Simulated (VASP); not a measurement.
A run of VASP 6.6.1:

INCAR

```
SYSTEM = LiPd3
ALGO = Normal
EDIFF = 1E-6
EDIFFG = -0.01
ENCUT = 600
GGA = PS
IBRION = 2
ISIF = 3
ISMEAR = -1
LASPH = .True.
LCHARG = .False.
LREAL = .False.
LWAVE = .False.
NELM = 60
NSW = 80
PREC = Accurate
SIGMA = 0.05
```

File KPOINTS:

```
k-points
0
Gamma
  10 10 10
  0 0 0
```

The input POSCAR:

```
LiPd3
1.0
    3.8499973000      0.0000000000      0.0000000000
    0.0000000000      3.8499973000      0.0000000000
    0.0000000000      0.0000000000      3.8499973000
Li Pd
1 3
Direct
    0.0000000000      0.0000000000      0.0000000000
    0.0000000000      0.5000000000      0.5000000000
    0.5000000000      0.0000000000      0.5000000000
    0.5000000000      0.5000000000      0.0000000000
```

Potentials or basis: VASP PAW PBE potentials, release 64 (Li_sv, Pd).

The run is started by

```bash
$ cat potpaw_PBE.64/Li_sv/POTCAR potpaw_PBE.64/Pd/POTCAR > POTCAR
$ mpirun -np 1 vasp_std > vasp.out
```

Hardware: 1 thread of AMD EPYC 9R14 (Zen 4), with other jobs on the host.

**Question.** How long does it take, and how much memory?

**Answer.** It took 85 s on 1 thread of AMD EPYC 9R14 (Zen 4), on a shared host, peak memory 0.2 GiB. Counts: scf iterations 27, k points 56, ion steps 3.
